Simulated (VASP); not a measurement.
# YPb3 (Pm-3m) in VASP: notebook, part 2 of 3

VASP 6.6.1.

## Step 4: Electric field gradients, PBEsol (28.33 Å³/atom)

This run uses another cell than the first one, of 28.33 Å³/atom.

File INCAR:

```
ALGO = Normal ; EDIFF = 1E-8
ENCUT = 520 ; GGA = PS
ISIF = 2 ; ISMEAR = -1
LASPH = True ; LCHARG = False
LEFG = True ; LREAL = False
LWAVE = False ; NBANDS = 34
NELM = 60 ; PREC = Accurate
SIGMA = 0.08
```

File KPOINTS:

```
k-points
0
Gamma
  8 8 8
```

File POSCAR:

```
YPb3
1.0
    4.8390233735      0.0000000000      0.0000000000
    0.0000000000      4.8390233735      0.0000000000
    0.0000000000      0.0000000000      4.8390233735
Y Pb
1 3
Direct
    0.0000000000      0.0000000000      0.0000000000
    0.0000000000      0.5000000000      0.5000000000
    0.5000000000      0.0000000000      0.5000000000
    0.5000000000      0.5000000000      0.0000000000
```

Potentials or basis: VASP PAW PBE potentials, release 64 (Y_sv, Pb_d).

Command:

```console
$ cat potpaw_PBE.64/Y_sv/POTCAR potpaw_PBE.64/Pb_d/POTCAR > POTCAR
$ mpirun -np 1 vasp_std > vasp.out
```

OUTCAR:

```text
EDIFF = 1E-8
   ENCUT = 520
   GGA = PS
   ISIF = 2
   ISMEAR = -1
   LASPH = True
   LREAL = False
   NELM = 60
   PREC = Accurate

 ion  position               nearest neighbor table
   1  0.000  0.000  0.000-   2 3.42   3 3.42   4 3.42   2 3.42   3 3.42   2 3.42   4 3.42   2 3.42
                             3 3.42   4 3.42   3 3.42   4 3.42
   2  0.000  0.500  0.500-   1 3.42   3 3.42   4 3.42   1 3.42   4 3.42   1 3.42   3 3.42   1 3.42
                             3 3.42   4 3.42   4 3.42   3 3.42
   3  0.500  0.000  0.500-   1 3.42   2 3.42   4 3.42   1 3.42   4 3.42   2 3.42   4 3.42   4 3.42
                             1 3.42   2 3.42   1 3.42   2 3.42
   4  0.500  0.500  0.000-   1 3.42   2 3.42   3 3.42   2 3.42   3 3.42   1 3.42   3 3.42   3 3.42
                             1 3.42   2 3.42   2 3.42   1 3.42

  LATTYP: Found a simple cubic cell.
 ALAT       =     4.8390233735

  Lattice vectors:

 A1 = (   4.8390233735,   0.0000000000,   0.0000000000)
 A2 = (   0.0000000000,   4.8390233735,   0.0000000000)
 A3 = (   0.0000000000,   0.0000000000,   4.8390233735)

Analysis of symmetry for initial positions (statically):
=====================================================================
 Subroutine PRICEL returns:
 Original cell was already a primitive cell.

 Routine SETGRP: Setting up the symmetry group for a
 simple cubic supercell.

 Subroutine GETGRP returns: Found 48 space group operations
 (whereof 48 operations were pure point group operations)
 out of a pool of 48 trial point group operations.

The static configuration has the point symmetry O_h .

Analysis of symmetry for dynamics (positions and initial velocities):
=====================================================================
 Subroutine PRICEL returns:
 Original cell was already a primitive cell.
[... 1061 lines left out ...]
  --------------------------------------------------------------------------------------
  -------------------------------------------------------------------------------------
  Total       -0.7918206     -0.7918206     -0.7918206      0.0000000     -0.0000000     -0.0000000
  in kB      -11.1960350    -11.1960350    -11.1960350      0.0000000     -0.0000000     -0.0000000
  external PRESSURE =     -11.1960350 kB  Pullay stress =       0.0000000 kB

 VOLUME and BASIS-vectors are now :
 -----------------------------------------------------------------------------
  energy-cutoff  :      520.00
  volume of cell :      113.31
      direct lattice vectors                 reciprocal lattice vectors
     4.839023373  0.000000000  0.000000000     0.206653269  0.000000000  0.000000000
     0.000000000  4.839023373  0.000000000     0.000000000  0.206653269  0.000000000
     0.000000000  0.000000000  4.839023373     0.000000000  0.000000000  0.206653269

 POSITION                                       TOTAL-FORCE (eV/Angst)
 -----------------------------------------------------------------------------------
      0.00000      0.00000      0.00000         0.000000      0.000000      0.000000
      0.00000      2.41951      2.41951         0.000000      0.000000      0.000000
      2.41951      0.00000      2.41951         0.000000      0.000000      0.000000
      2.41951      2.41951      0.00000         0.000000      0.000000      0.000000
 -----------------------------------------------------------------------------------
    total drift:                                0.000000      0.000000      0.000000

  FREE ENERGIE OF THE ION-ELECTRON SYSTEM (eV)
  ---------------------------------------------------
  free  energy   TOTEN  =       -20.1998960676 eV

  energy  without entropy=      -20.1548239157  energy(sigma->0) =      -20.17735999

 Electric field gradients (V/A^2)
---------------------------------------------------------------------
 ion       V_xx      V_yy      V_zz      V_xy      V_xz      V_yz
---------------------------------------------------------------------
   1      -0.000    -0.000     0.000    -0.000    -0.000    -0.000
   2     309.510  -154.755  -154.755     0.000    -0.000     0.000
   3    -154.755   309.510  -154.755     0.000    -0.000     0.000
   4    -154.755  -154.755   309.510    -0.000    -0.000     0.000
---------------------------------------------------------------------

 Electric field gradients after diagonalization (V/A^2)
 (convention: |V_zz| > |V_xx| > |V_yy|)
----------------------------------------------------------------------
 ion       V_xx      V_yy      V_zz     asymmetry (V_yy - V_xx)/ V_zz
----------------------------------------------------------------------
   1      -0.000    -0.000     0.000       0.186
   2    -154.755  -154.755   309.510       0.000
   3    -154.755  -154.755   309.510       0.000
   4    -154.755  -154.755   309.510       0.000
----------------------------------------------------------------------

           NMR quadrupolar parameters

 Cq : quadrupolar parameter    Cq=e*Q*V_zz/h
 eta: asymmetry parameters     (V_yy - V_xx)/ V_zz
 Q  : nuclear electric quadrupole moment in mb (millibarn)
----------------------------------------------------------------------
 ion       Cq(MHz)       eta       Q (mb)
----------------------------------------------------------------------
   1       0.000       0.186       1.000
   2       0.748       0.000       1.000
   3       0.748       0.000       1.000
   4       0.748       0.000       1.000
----------------------------------------------------------------------
```

OSZICAR:

```text
N       E                     dE             d eps       ncg     rms          rms(c)
DAV:   1     0.600163322768E+03    0.60016E+03   -0.25771E+04  2380   0.183E+03
DAV:   2     0.341215594991E+02   -0.56604E+03   -0.55465E+03  2396   0.483E+02
DAV:   3    -0.180882498043E+02   -0.52210E+02   -0.51501E+02  2940   0.179E+02
[... 11 lines left out ...]
DAV:  15    -0.201998959298E+02    0.22134E-06   -0.12002E-06  3424   0.391E-03    0.574E-03
DAV:  16    -0.201998960241E+02   -0.94278E-07   -0.52101E-08  2606   0.148E-03    0.240E-03
DAV:  17    -0.201998960871E+02   -0.63004E-07   -0.65831E-08  2890   0.887E-04    0.317E-04
DAV:  18    -0.201998960726E+02    0.14461E-07   -0.31167E-09  1424   0.363E-04    0.880E-05
DAV:  19    -0.201998960676E+02    0.50195E-08   -0.11858E-09  1370   0.228E-04
   1 F= -.20199896E+02 E0= -.20177360E+02  d E =-.450722E-01
```

It took 1.9 min on 1 thread of Intel Xeon Platinum 8488C (Sapphire Rapids), shared host; peak memory 0.28 GiB.

What came out:

```
Free energy                             : -20.1999 eV
Pressure                                : -1.1 GPa
Band gap on the k mesh                  : zero (an odd number of electrons rules out a gap without spin polarisation)
Largest electric field gradient by atom : Y -0.0; Pb +309.5 V/Å²
```

Electric field gradients, principal values (V/Å²):
```
atom     least    middle  greatest (by size)
 1 Y     0.000     0.000               0.000
2 Pb  -154.755  -154.755             309.510
3 Pb  -154.755  -154.755             309.510
4 Pb  -154.755  -154.755             309.510
```

Caveat: without QUAD_EFG the Cq values of the log hold for a quadrupole moment of 1 mb, not for the nuclei; the PAW data sets were made with another functional, which shifts forces and pressure a little; spin-orbit coupling is left out, which moves the levels of the heavy elements.

## Step 5: Electric field gradients, PBEsol (29.17 Å³/atom)

This run uses another cell than the first one, of 29.17 Å³/atom.

File INCAR:

```
ALGO     = Normal         # electronic algorithm
EDIFF    = 1E-8           # SCF threshold, eV
ENCUT    = 520            # plane-wave cutoff, eV
GGA      = PS             # functional
ISIF     = 2              # what is computed and relaxed
ISMEAR   = -1             # smearing method
LASPH    = True           # aspherical terms in the spheres
LCHARG   = False          # write CHGCAR
LEFG     = True         
LREAL    = False          # projectors in reciprocal space
LWAVE    = False          # write WAVECAR
NBANDS   = 34             # bands
NELM     = 60             # most SCF steps
PREC     = Accurate       # precision mode
SIGMA    = 0.08           # smearing width, eV
```

KPOINTS is that of step 4.

File POSCAR:

```
YPb3
1.0
    4.8864678046      0.0000000000      0.0000000000
    0.0000000000      4.8864678046      0.0000000000
    0.0000000000      0.0000000000      4.8864678046
Y Pb
1 3
Direct
    0.0000000000      0.0000000000      0.0000000000
    0.0000000000      0.5000000000      0.5000000000
    0.5000000000      0.0000000000      0.5000000000
    0.5000000000      0.5000000000      0.0000000000
```

Potentials or basis: VASP PAW PBE potentials, release 64 (Y_sv, Pb_d).

Command:

```console
$ cat potpaw_PBE.64/Y_sv/POTCAR potpaw_PBE.64/Pb_d/POTCAR > POTCAR
$ mpirun -np 1 vasp_std > vasp.out
```

OUTCAR:

```text
EDIFF = 1E-8
   ENCUT = 520
   GGA = PS
   ISIF = 2
   ISMEAR = -1
   LASPH = True
   LREAL = False
   NELM = 60
   PREC = Accurate

 ion  position               nearest neighbor table
   1  0.000  0.000  0.000-   2 3.46   3 3.46   4 3.46   2 3.46   3 3.46   2 3.46   4 3.46   2 3.46
                             3 3.46   4 3.46   3 3.46   4 3.46
   2  0.000  0.500  0.500-   1 3.46   3 3.46   4 3.46   1 3.46   4 3.46   1 3.46   3 3.46   1 3.46
                             3 3.46   4 3.46   4 3.46   3 3.46
   3  0.500  0.000  0.500-   1 3.46   2 3.46   4 3.46   1 3.46   4 3.46   2 3.46   4 3.46   4 3.46
                             1 3.46   2 3.46   1 3.46   2 3.46
   4  0.500  0.500  0.000-   1 3.46   2 3.46   3 3.46   2 3.46   3 3.46   1 3.46   3 3.46   3 3.46
                             1 3.46   2 3.46   2 3.46   1 3.46

  LATTYP: Found a simple cubic cell.
 ALAT       =     4.8864678046

[... 1118 lines left out ...]
   1       0.000    -0.000     0.000     0.000     0.000     0.000
   2     304.869  -152.435  -152.435     0.000     0.000     0.000
   3    -152.435   304.869  -152.435     0.000    -0.000     0.000
   4    -152.435  -152.435   304.869    -0.000     0.000     0.000
---------------------------------------------------------------------

 Electric field gradients after diagonalization (V/A^2)
 (convention: |V_zz| > |V_xx| > |V_yy|)
----------------------------------------------------------------------
 ion       V_xx      V_yy      V_zz     asymmetry (V_yy - V_xx)/ V_zz
----------------------------------------------------------------------
   1       0.000    -0.000     0.000      -0.208
   2    -152.435  -152.435   304.869       0.000
   3    -152.435  -152.435   304.869       0.000
   4    -152.435  -152.435   304.869       0.000
----------------------------------------------------------------------

           NMR quadrupolar parameters

 Cq : quadrupolar parameter    Cq=e*Q*V_zz/h
 eta: asymmetry parameters     (V_yy - V_xx)/ V_zz
 Q  : nuclear electric quadrupole moment in mb (millibarn)
----------------------------------------------------------------------
 ion       Cq(MHz)       eta       Q (mb)
----------------------------------------------------------------------
   1       0.000      -0.208       1.000
   2       0.737       0.000       1.000
   3       0.737       0.000       1.000
   4       0.737       0.000       1.000
----------------------------------------------------------------------
```

OSZICAR:

```text
N       E                     dE             d eps       ncg     rms          rms(c)
DAV:   1     0.600286884981E+03    0.60029E+03   -0.25720E+04  2380   0.182E+03
DAV:   2     0.337132502744E+02   -0.56657E+03   -0.55601E+03  2394   0.484E+02
DAV:   3    -0.181083664881E+02   -0.51822E+02   -0.51191E+02  2948   0.178E+02
DAV:   4    -0.208049389197E+02   -0.26966E+01   -0.26773E+01  3816   0.390E+01
DAV:   5    -0.209157202354E+02   -0.11078E+00   -0.11068E+00  3710   0.571E+00    0.181E+01
DAV:   6    -0.202560548898E+02    0.65967E+00   -0.11940E+00  2730   0.496E+00    0.125E+01
DAV:   7    -0.201973623592E+02    0.58693E-01   -0.12693E+00  3606   0.554E+00    0.369E+00
DAV:   8    -0.201916353321E+02    0.57270E-02   -0.74394E-01  2748   0.281E+00    0.110E+00
DAV:   9    -0.201636703727E+02    0.27965E-01   -0.21913E-01  2860   0.143E+00    0.346E-01
DAV:  10    -0.201628157949E+02    0.85458E-03   -0.12217E-02  2858   0.546E-01    0.466E-01
DAV:  11    -0.201626918926E+02    0.12390E-03   -0.20517E-03  3546   0.169E-01    0.580E-02
DAV:  12    -0.201626817703E+02    0.10122E-04   -0.29172E-04  3640   0.579E-02    0.625E-02
DAV:  13    -0.201626793267E+02    0.24436E-05   -0.22086E-05  3176   0.204E-02    0.177E-02
DAV:  14    -0.201626776327E+02    0.16940E-05   -0.58436E-06  3152   0.820E-03    0.595E-03
DAV:  15    -0.201626770790E+02    0.55374E-06   -0.26859E-06  3564   0.550E-03    0.801E-03
DAV:  16    -0.201626772277E+02   -0.14875E-06   -0.13132E-07  2774   0.213E-03    0.258E-03
DAV:  17    -0.201626772764E+02   -0.48640E-07   -0.82137E-08  2906   0.975E-04    0.252E-04
DAV:  18    -0.201626772736E+02    0.27867E-08   -0.30735E-09  1514   0.402E-04
   1 F= -.20162677E+02 E0= -.20139278E+02  d E =-.467984E-01
```

stdout:

```text
POSCAR found type information on POSCAR Y Pb
 POSCAR found :  2 types and       4 ions
 scaLAPACK will be used
 -----------------------------------------------------------------------------
|                                                                             |
|                                                                             |
|     You enforced a specific xc type in the INCAR file but a different       |
|     I HOPE YOU KNOW WHAT YOU ARE DOING!                                     |
|                                                                             |
 -----------------------------------------------------------------------------

 LDA part: xc-table for (Slater+PW92), standard interpolation
 POSCAR, INCAR and KPOINTS ok, starting setup
 FFT: planning ... GRIDC
 FFT: planning ... GRID_SOFT
 FFT: planning ... GRID
 WAVECAR not read
 entering main loop
ion   1

ion   2

ion   3

ion   4
```

It took 1.9 min on 1 thread of Intel Xeon Platinum 8488C (Sapphire Rapids), shared host; peak memory 0.28 GiB.

What came out:

```yaml
Free_energy: -20.1627 eV
Pressure: -2.5 GPa
Band_gap_on_the_k_mesh: zero (an odd number of electrons rules out a gap without spin polarisation)
Largest_electric_field_gradient_by_atom: Y +0.0; Pb +304.9 V/Å²
```

Electric field gradients, principal values (V/Å²):
| atom | least | middle | greatest (by size) |
| --- | --- | --- | --- |
| 1 Y | 0.000 | 0.000 | 0.000 |
| 2 Pb | -152.435 | -152.435 | 304.869 |
| 3 Pb | -152.435 | -152.435 | 304.869 |
| 4 Pb | -152.435 | -152.435 | 304.869 |

Caveat: without QUAD_EFG the Cq values of the log hold for a quadrupole moment of 1 mb, not for the nuclei; the PAW data sets were made with another functional, which shifts forces and pressure a little; spin-orbit coupling is left out, which moves the levels of the heavy elements.

(Part 2 of 3 ends here.)
